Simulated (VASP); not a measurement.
# SrMg (R-3m) in VASP: further runs

The runs below take SrMg through single point, with PBEsol.

Everything below comes from runs of VASP 6.6.1. Logs are shortened: lines on timing, memory, paths and dates and some standing lists are left out, and cuts for length are marked.

## Step 1: The cell of the first run

It takes space group R-3m (No. 166, trigonal). Conventional cell: a = 4.014 Å, b = 4.014 Å, c = 16.286 Å, α = 90.00°, β = 90.00°, γ = 120.00°. Sr (site symmetry -3m) has 6 Mg at 3.57 Å and 6 Sr at 4.01 Å within 4.7 Å. Mg (site symmetry -3m) has 6 Sr at 3.57 Å and 6 Mg at 4.01 Å within 4.7 Å.

## Step 2: Single point, PBEsol

Contents of INCAR:

```
PREC = Accurate ; ENCUT = 520
EDIFF = 1E-6 ; ISMEAR = -1
SIGMA = 0.1 ; LREAL = False
LASPH = True ; NELM = 80
ALGO = Normal ; ISIF = 2
LWAVE = False ; LCHARG = False
GGA = PS ; NBANDS = 13
```

Contents of KPOINTS:

```
Automatic mesh
0
Gamma
  8 8 8
```

Contents of POSCAR:

```
SrMg
1.0
    2.0071963640      1.1588558004      5.4288015753
   -2.0071963640      1.1588558004      5.4288015753
    0.0000000000     -2.3177116007      5.4288015753
Sr Mg
1 1
Direct
    0.5000000000      0.5000000000      0.5000000000
    0.0000000000      0.0000000000      0.0000000000
```

Potentials or basis: VASP PAW PBE potentials, release 64 (Sr_sv, Mg).

Command:

```
cat potpaw_PBE.64/Sr_sv/POTCAR potpaw_PBE.64/Mg/POTCAR > POTCAR
mpirun -np 1 vasp_std > vasp.out
```

OUTCAR:

```text
PREC = Accurate
   ENCUT = 520
   EDIFF = 1E-6
   ISMEAR = -1
   LREAL = False
   LASPH = True
   NELM = 80
   ISIF = 2
   GGA = PS

 ion  position               nearest neighbor table
   1  0.500  0.500  0.500-   2 3.57   2 3.57   2 3.57   2 3.57   2 3.57   2 3.57
   2  0.000  0.000  0.000-   1 3.57   1 3.57   1 3.57   1 3.57   1 3.57   1 3.57

  LATTYP: Found a trigonal (rhomboedric) cell.
 ALAT       =     5.9028527471
 COS(alpha) =     0.7687477069

  Lattice vectors:

 A1 = (   2.0071963640,   1.1588558004,   5.4288015753)
 A2 = (  -2.0071963640,   1.1588558004,   5.4288015753)
 A3 = (   0.0000000000,  -2.3177116007,   5.4288015753)

Analysis of symmetry for initial positions (statically):
=====================================================================
 Subroutine PRICEL returns:
 Original cell was already a primitive cell.

 Routine SETGRP: Setting up the symmetry group for a
 trigonal (rhombohedral) supercell.

 Subroutine GETGRP returns: Found 12 space group operations
 (whereof 12 operations were pure point group operations)
 out of a pool of 12 trial point group operations.

The static configuration has the point symmetry D_3d.

Analysis of symmetry for dynamics (positions and initial velocities):
=====================================================================
 Subroutine PRICEL returns:
 Original cell was already a primitive cell.

 Routine SETGRP: Setting up the symmetry group for a
 trigonal (rhombohedral) supercell.

 Subroutine GETGRP returns: Found 12 space group operations
 (whereof 12 operations were pure point group operations)
 out of a pool of 12 trial point group operations.

The dynamic configuration has the point symmetry D_3d.

 Subroutine INISYM returns: Found 12 space group operations
 (whereof 12 operations are pure point group operations),
 and found     1 'primitive' translations

----------------------------------------------------------------------------------------

                                     Primitive cell

  volume of cell :      75.7660

  direct lattice vectors                    reciprocal lattice vectors
     2.007196364  1.158855800  5.428801575     0.249103680  0.143820022  0.061400906
    -2.007196364  1.158855800  5.428801575    -0.249103680  0.143820022  0.061400906
     0.000000000 -2.317711601  5.428801575     0.000000000 -0.287640044  0.061400906

  length of vectors
     5.902852747  5.902852747  5.902853006     0.294120576  0.294120576  0.294120496

[... 89 lines left out ...]
   TEBEG  =    0.0;   TEEND  =   0.0 temperature during run
   PSTRESS=    0.0 pullay stress
   NELECT =      12.0000    total number of electrons
   NUPDOWN=      -1.0000    fix difference up-down
   EMIN   =  10.00;   EMAX   =-10.00  energy-range for DOS
   EFERMI =   0.00;   METHOD = LEGACY
   ISMEAR =    -1;   SIGMA  =   0.10  broadening in eV -4-tet -1-fermi 0-gaus
   EFERMI_NEDOS =   21; number of points for ismear=-14 and -15
   IALGO  =     38    algorithm
   IMIX   =      4    mixing-type and parameters
     AMIX     =   0.40;   BMIX     =  1.00
     AMIX_MAG =   1.60;   BMIX_MAG =  1.00
  volume/ion in A,a.u.               =      37.88       255.65
  Fermi-wavevector in a.u.,A,eV,Ry     =   0.885748  1.673822 10.674456  0.784550
  Thomas-Fermi vector in A             =   2.006823
   LORBIT       =      0    0 simple, 1 ext, 2 COOP (PROOUT), +10 PAW based schemes
   GGA     = PS    functional components
   LHFCALC =     F    Hartree Fock is set to
   AEXX    =    0.0000 exact exchange contribution
   IVDW    =     0    specifies the selected vdW correction
   LEPSILON=     F    determine dielectric tensor
   LRPA    =     F    only Hartree local field effects (RPA)
 non-spin polarized calculation
  energy-cutoff  :      520.00
  volume of cell :       75.77
 maximum number of plane-waves:      2072
 NGX is ok and might be reduce to    48
   NGX = 21   NGY = 21   NGZ = 21

 number of electron      12.0000000 magnetization

 Free energy of the ion-electron system (eV)
  ---------------------------------------------------
  ext. energy  EPLUGINS =         0.00000000
  ---------------------------------------------------
  free energy    TOTEN  =        -3.33812799 eV

  energy without entropy =       -3.26631075  energy(sigma->0) =       -3.30221937

 E-fermi :   1.6551     XC(G=0):  -7.8942

 val. band max:        1.6529508264   @ k =   0.3750   0.0000   0.0000
 cond. band min:       1.6558884694   @ k =   0.5000   0.1250   0.1250
 fundamental gap:      0.0029376429
 Fermi energy:         1.6550856409

 k-point     1 :       0.0000    0.0000    0.0000
  band No.  band energies     occupation
      1     -34.2656      2.00000
      2     -16.3208      2.00000
      3     -16.1647      2.00000
      4     -16.1647      2.00000
      5      -3.0464      2.00000
      6       1.3948      1.86210
      7       2.3487      0.00194
      8       4.4955      0.00000
      9       4.4955      0.00000
     10       5.8145      0.00000
     11       5.8145      0.00000
     12       8.2881      0.00000
     13       8.4444      0.00000
[... 354 lines left out ...]
  band No.  band energies     occupation
      1     -34.2544      2.00000
      2     -16.3138      2.00000
      3     -16.3009      2.00000
      4     -16.1988      2.00000
      5      -1.9463      2.00000
      6       0.9679      1.99793
      7       2.8370      0.00001
      8       3.4328      0.00000
      9       4.8183      0.00000
     10       4.8675      0.00000
     11       5.5483      0.00000
     12       6.9210      0.00000
     13       7.7141      0.00000

 [... further k-points ...]

------------------------ aborting loop because EDIFF is reached ----------------------------------------

  FORCE on cell =-STRESS in cart. coord.  units (eV):
  Direction    XX          YY          ZZ          XY          YZ          ZX
  --------------------------------------------------------------------------------------
  -------------------------------------------------------------------------------------
  Total       -0.1206279     -0.1206280      0.5730059      0.0000000      0.0000000      0.0000000
  in kB       -2.5508446     -2.5508466     12.1170029      0.0000000      0.0000000      0.0000000
  external PRESSURE =       2.3384372 kB  Pullay stress =       0.0000000 kB

 VOLUME and BASIS-vectors are now :
 -----------------------------------------------------------------------------
  energy-cutoff  :      520.00
  volume of cell :       75.77
      direct lattice vectors                 reciprocal lattice vectors
     2.007196364  1.158855800  5.428801575     0.249103680  0.143820022  0.061400906
    -2.007196364  1.158855800  5.428801575    -0.249103680  0.143820022  0.061400906
     0.000000000 -2.317711601  5.428801575     0.000000000 -0.287640044  0.061400906

 POSITION                                       TOTAL-FORCE (eV/Angst)
 -----------------------------------------------------------------------------------
      0.00000      0.00000      8.14320        -0.000000      0.000000      0.000000
      0.00000      0.00000      0.00000         0.000000     -0.000000     -0.000000
 -----------------------------------------------------------------------------------
    total drift:                                0.000000      0.000000     -0.000000

  FREE ENERGIE OF THE ION-ELECTRON SYSTEM (eV)
  ---------------------------------------------------
  free  energy   TOTEN  =        -3.3381279888 eV

  energy  without entropy=       -3.2663107527  energy(sigma->0) =       -3.30221937
```

stdout:

```text
POSCAR found type information on POSCAR SrMg
 POSCAR found :  2 types and       2 ions
 scaLAPACK will be used
 -----------------------------------------------------------------------------
|                                                                             |
|                                                                             |
|     You enforced a specific xc type in the INCAR file but a different       |
|     I HOPE YOU KNOW WHAT YOU ARE DOING!                                     |
|                                                                             |
 -----------------------------------------------------------------------------

 LDA part: xc-table for (Slater+PW92), standard interpolation
 POSCAR, INCAR and KPOINTS ok, starting setup
 FFT: planning ... GRIDC
 FFT: planning ... GRID_SOFT
 FFT: planning ... GRID
 WAVECAR not read
 entering main loop
```

It took 1.8 min on 1 thread of Intel Xeon Platinum 8259CL at 2.50GHz (Skylake/Cascade Lake), shared host; peak memory 0.35 GiB.

Results:

```
Free energy            : -3.3381 eV
Pressure               : 0.2 GPa
Band gap on the k mesh : zero (bands 6 and 7 overlap by 0.62 eV)
```

Levels at points of the mesh, in eV from the Fermi level:
```csv
k point,band 3,band 4,band 5,band 6,band 7,band 8,band 9,band 10
"(0.00, 0.00, 0.00)",-17.82,-17.82,-4.70,-0.26,0.69,2.84,2.84,4.16
"(0.50, 0.00, 0.00)",-17.93,-17.89,-1.50,-1.41,-0.18,1.73,2.66,2.94
"(0.50, 0.50, 0.00)",-17.93,-17.89,-2.00,-0.51,0.07,1.09,2.20,3.66
"(0.50, 0.50, 0.50)",-17.82,-17.82,-3.54,-2.83,2.27,2.72,2.72,4.40
```

Caveat: the PAW data sets were made with another functional, which shifts forces and pressure a little.

## Step 3: Single point, PBEsol

This run uses another cell than the first one, of 38.88 Å³/atom.

Contents of INCAR:

```
PREC = Accurate ; ENCUT = 520
EDIFF = 1E-6 ; ISMEAR = -1
SIGMA = 0.1 ; LREAL = F
LASPH = T ; NELM = 80
ALGO = Normal ; ISIF = 2
LWAVE = F ; LCHARG = F
GGA = PS ; NBANDS = 13
```

KPOINTS is that of step 2.

Contents of POSCAR:

```
SrMg
1.0
    2.0246511215      1.1689333131      5.4760109151
   -2.0246511215      1.1689333131      5.4760109151
    0.0000000000     -2.3378666263      5.4760109151
Sr Mg
1 1
Direct
    0.5000000000      0.5000000000      0.5000000000
    0.0000000000      0.0000000000      0.0000000000
```

Potentials or basis: VASP PAW PBE potentials, release 64 (Sr_sv, Mg).

Command:

```
cat potpaw_PBE.64/Sr_sv/POTCAR potpaw_PBE.64/Mg/POTCAR > POTCAR
mpirun -np 1 vasp_std > vasp.out
```

Run time: 1.8 min. Hardware: 1 thread of Intel Xeon Platinum 8259CL at 2.50GHz (Skylake/Cascade Lake), shared host; peak memory 0.35 GiB.

Results (log left out):

- Free energy: -3.3382 eV
- Pressure: -0.2 GPa
- Band gap on the k mesh: zero (bands 6 and 7 overlap by 0.59 eV)

Stress tensor (GPa, compression positive):
```
-0.62  0.00  0.00
 0.00 -0.62  0.00
 0.00  0.00  0.60
```

Levels at points of the mesh, in eV from the Fermi level:
```csv
k point,band 2,band 3,band 4,band 5,band 6,band 7,band 8,band 9,band 10,band 11
"(0.00, 0.00, 0.00)",-18.02,-17.88,-17.88,-4.64,-0.25,0.66,2.81,2.81,4.10,4.10
"(0.50, 0.00, 0.00)",-18.15,-17.98,-17.94,-1.46,-1.43,-0.15,1.73,2.62,2.85,5.17
"(0.50, 0.50, 0.00)",-18.15,-17.98,-17.94,-1.98,-0.51,0.09,1.04,2.18,3.62,4.28
"(0.50, 0.50, 0.50)",-18.03,-17.88,-17.88,-3.51,-2.80,2.25,2.69,2.69,4.33,4.33
```

Caveat: the PAW data sets were made with another functional, which shifts forces and pressure a little.

## Step 4: Single point, PBEsol

This run uses another cell than the first one, of 39.88 Å³/atom.

Contents of INCAR:

```
SYSTEM = SrMg
PREC     = Accurate       ! precision mode
ENCUT    = 520            ! plane-wave cutoff, eV
EDIFF    = 1E-7           ! SCF threshold, eV
ISMEAR   = -1             ! smearing method
SIGMA    = 0.1            ! smearing width, eV
LREAL    = .False.        ! projectors in reciprocal space
LASPH    = .True.         ! aspherical terms in the spheres
NELM     = 80             ! most SCF steps
ALGO     = Normal         ! electronic algorithm
ISIF     = 2              ! what is computed and relaxed
LWAVE    = .False.        ! write WAVECAR
LCHARG   = .True.         ! write CHGCAR
GGA      = PS             ! functional
LELF     = .True.         ! ELF
LVHAR    = .True.       
NBANDS   = 13             ! bands
```

Contents of KPOINTS:

```
regular mesh
0
Gamma
  8 8 8
  0 0 0
```

Contents of POSCAR:

```
SrMg
1.0
    2.0418100000      1.1788400000      5.5224200000
   -2.0418100000      1.1788400000      5.5224200000
    0.0000000000     -2.3576800000      5.5224200000
Sr Mg
1 1
Direct
    0.5000000000      0.5000000000      0.5000000000
    0.0000000000      0.0000000000      0.0000000000
```

Potentials or basis: VASP PAW PBE potentials, release 64 (Sr_sv, Mg).

Command:

```
cat potpaw_PBE.64/Sr_sv/POTCAR potpaw_PBE.64/Mg/POTCAR > POTCAR
mpirun -np 1 vasp_std > vasp.out
```

OUTCAR:

```text
SYSTEM = SrMg
   PREC = Accurate
   ENCUT = 520
   EDIFF = 1E-7
   ISMEAR = -1
   LREAL = .False.
   LASPH = .True.
   NELM = 80
   ISIF = 2
   GGA = PS

 ion  position               nearest neighbor table
   1  0.500  0.500  0.500-   2 3.63   2 3.63   2 3.63   2 3.63   2 3.63   2 3.63
   2  0.000  0.000  0.000-   1 3.63   1 3.63   1 3.63   1 3.63   1 3.63   1 3.63

  LATTYP: Found a trigonal (rhomboedric) cell.
 ALAT       =     6.0046460743
 COS(alpha) =     0.7687477069

  Lattice vectors:

 A1 = (   2.0418100000,   1.1788400000,   5.5224200000)
 A2 = (  -2.0418100000,   1.1788400000,   5.5224200000)
 A3 = (   0.0000000000,  -2.3576800000,   5.5224200000)

Analysis of symmetry for initial positions (statically):
=====================================================================
 Subroutine PRICEL returns:
 Original cell was already a primitive cell.

 Routine SETGRP: Setting up the symmetry group for a
 trigonal (rhombohedral) supercell.

 Subroutine GETGRP returns: Found 12 space group operations
 (whereof 12 operations were pure point group operations)
 out of a pool of 12 trial point group operations.

The static configuration has the point symmetry D_3d.

Analysis of symmetry for dynamics (positions and initial velocities):
=====================================================================
 Subroutine PRICEL returns:
 Original cell was already a primitive cell.

 Routine SETGRP: Setting up the symmetry group for a
 trigonal (rhombohedral) supercell.

 Subroutine GETGRP returns: Found 12 space group operations
 (whereof 12 operations were pure point group operations)
 out of a pool of 12 trial point group operations.

The dynamic configuration has the point symmetry D_3d.

 Subroutine INISYM returns: Found 12 space group operations
 (whereof 12 operations are pure point group operations),
 and found     1 'primitive' translations

[... 121 lines left out ...]
   AEXX    =    0.0000 exact exchange contribution
   IVDW    =     0    specifies the selected vdW correction
   LEPSILON=     F    determine dielectric tensor
   LRPA    =     F    only Hartree local field effects (RPA)
 non-spin polarized calculation
  energy-cutoff  :      520.00
  volume of cell :       79.75
 maximum number of plane-waves:      2187
 NGX is ok and might be reduce to    48
   NGX = 23   NGY = 23   NGZ = 23

 number of electron      12.0000000 magnetization

 Free energy of the ion-electron system (eV)
  ---------------------------------------------------
  ext. energy  EPLUGINS =         0.00000000
  ---------------------------------------------------
  free energy    TOTEN  =        -3.33302376 eV

  energy without entropy =       -3.26184017  energy(sigma->0) =       -3.29743197

 E-fermi :   1.4616     XC(G=0):  -7.7329

 val. band max:        1.4525785161   @ k =   0.5000   0.1250   0.1250
 cond. band min:       1.4758237430   @ k =  -0.3750   0.2500   0.2500
 fundamental gap:      0.0232452269
 Fermi energy:         1.4616390424

 k-point     1 :       0.0000    0.0000    0.0000
  band No.  band energies     occupation
      1     -34.5674      2.00000
      2     -16.6079      2.00000
      3     -16.4758      2.00000
      4     -16.4758      2.00000
      5      -3.1201      2.00000
      6       1.2185      1.83831
      7       2.0871      0.00384
      8       4.2446      0.00000
      9       4.2446      0.00000
     10       5.5001      0.00000
     11       5.5001      0.00000
     12       7.7535      0.00000
     13       7.9756      0.00000
[... 354 lines left out ...]
  band No.  band energies     occupation
      1     -34.5585      2.00000
      2     -16.6006      2.00000
      3     -16.5914      2.00000
      4     -16.5047      2.00000
      5      -2.0651      2.00000
      6       0.7701      1.99802
      7       2.6229      0.00002
      8       3.2128      0.00000
      9       4.5361      0.00000
     10       4.5504      0.00000
     11       5.2397      0.00000
     12       6.5092      0.00000
     13       7.3808      0.00000

 [... further k-points ...]

------------------------ aborting loop because EDIFF is reached ----------------------------------------

  FORCE on cell =-STRESS in cart. coord.  units (eV):
  Direction    XX          YY          ZZ          XY          YZ          ZX
  --------------------------------------------------------------------------------------
  -------------------------------------------------------------------------------------
  Total       -0.4754385     -0.4754389      0.0309870      0.0000000      0.0000000      0.0000000
  in kB       -9.5511151     -9.5511223      0.6225000      0.0000000      0.0000000      0.0000000
  external PRESSURE =      -6.1599125 kB  Pullay stress =       0.0000000 kB

 VOLUME and BASIS-vectors are now :
 -----------------------------------------------------------------------------
  energy-cutoff  :      520.00
  volume of cell :       79.75
      direct lattice vectors                 reciprocal lattice vectors
     2.041810000  1.178840000  5.522420000     0.244880768  0.141381923  0.060360011
    -2.041810000  1.178840000  5.522420000    -0.244880768  0.141381923  0.060360011
     0.000000000 -2.357680000  5.522420000     0.000000000 -0.282763847  0.060360011

 POSITION                                       TOTAL-FORCE (eV/Angst)
 -----------------------------------------------------------------------------------
      0.00000      0.00000      8.28363         0.000000     -0.000000      0.000000
      0.00000      0.00000      0.00000        -0.000000      0.000000     -0.000000
 -----------------------------------------------------------------------------------
    total drift:                                0.000000      0.000000     -0.000000

  FREE ENERGIE OF THE ION-ELECTRON SYSTEM (eV)
  ---------------------------------------------------
  free  energy   TOTEN  =        -3.3330237637 eV

  energy  without entropy=       -3.2618401700  energy(sigma->0) =       -3.29743197
```

stdout:

```text
POSCAR found type information on POSCAR SrMg
 POSCAR found :  2 types and       2 ions
 scaLAPACK will be used
 -----------------------------------------------------------------------------
|                                                                             |
|                                                                             |
|     You enforced a specific xc type in the INCAR file but a different       |
|     I HOPE YOU KNOW WHAT YOU ARE DOING!                                     |
|                                                                             |
 -----------------------------------------------------------------------------

 LDA part: xc-table for (Slater+PW92), standard interpolation
 POSCAR, INCAR and KPOINTS ok, starting setup
 FFT: planning ... GRIDC
 FFT: planning ... GRID_SOFT
 FFT: planning ... GRID
 WAVECAR not read
 entering main loop
```

Run time: 2.1 min. Hardware: 1 thread of Intel Xeon Platinum 8259CL at 2.50GHz (Skylake/Cascade Lake), shared host; peak memory 0.35 GiB.

Results:

| Property | Result |
| --- | --- |
| Free energy | -3.3330 eV |
| Pressure | -0.6 GPa |
| Band gap on the k mesh | zero (bands 6 and 7 overlap by 0.56 eV) |

Stress tensor (GPa, compression positive):
```
-0.96  0.00  0.00
 0.00 -0.96  0.00
 0.00  0.00  0.06
```

Caveat: the PAW data sets were made with another functional, which shifts forces and pressure a little.

(Part 1 of 2 ends here.)

The gap in the log of VASP goes by the Fermi energy; the results here count the filled bands.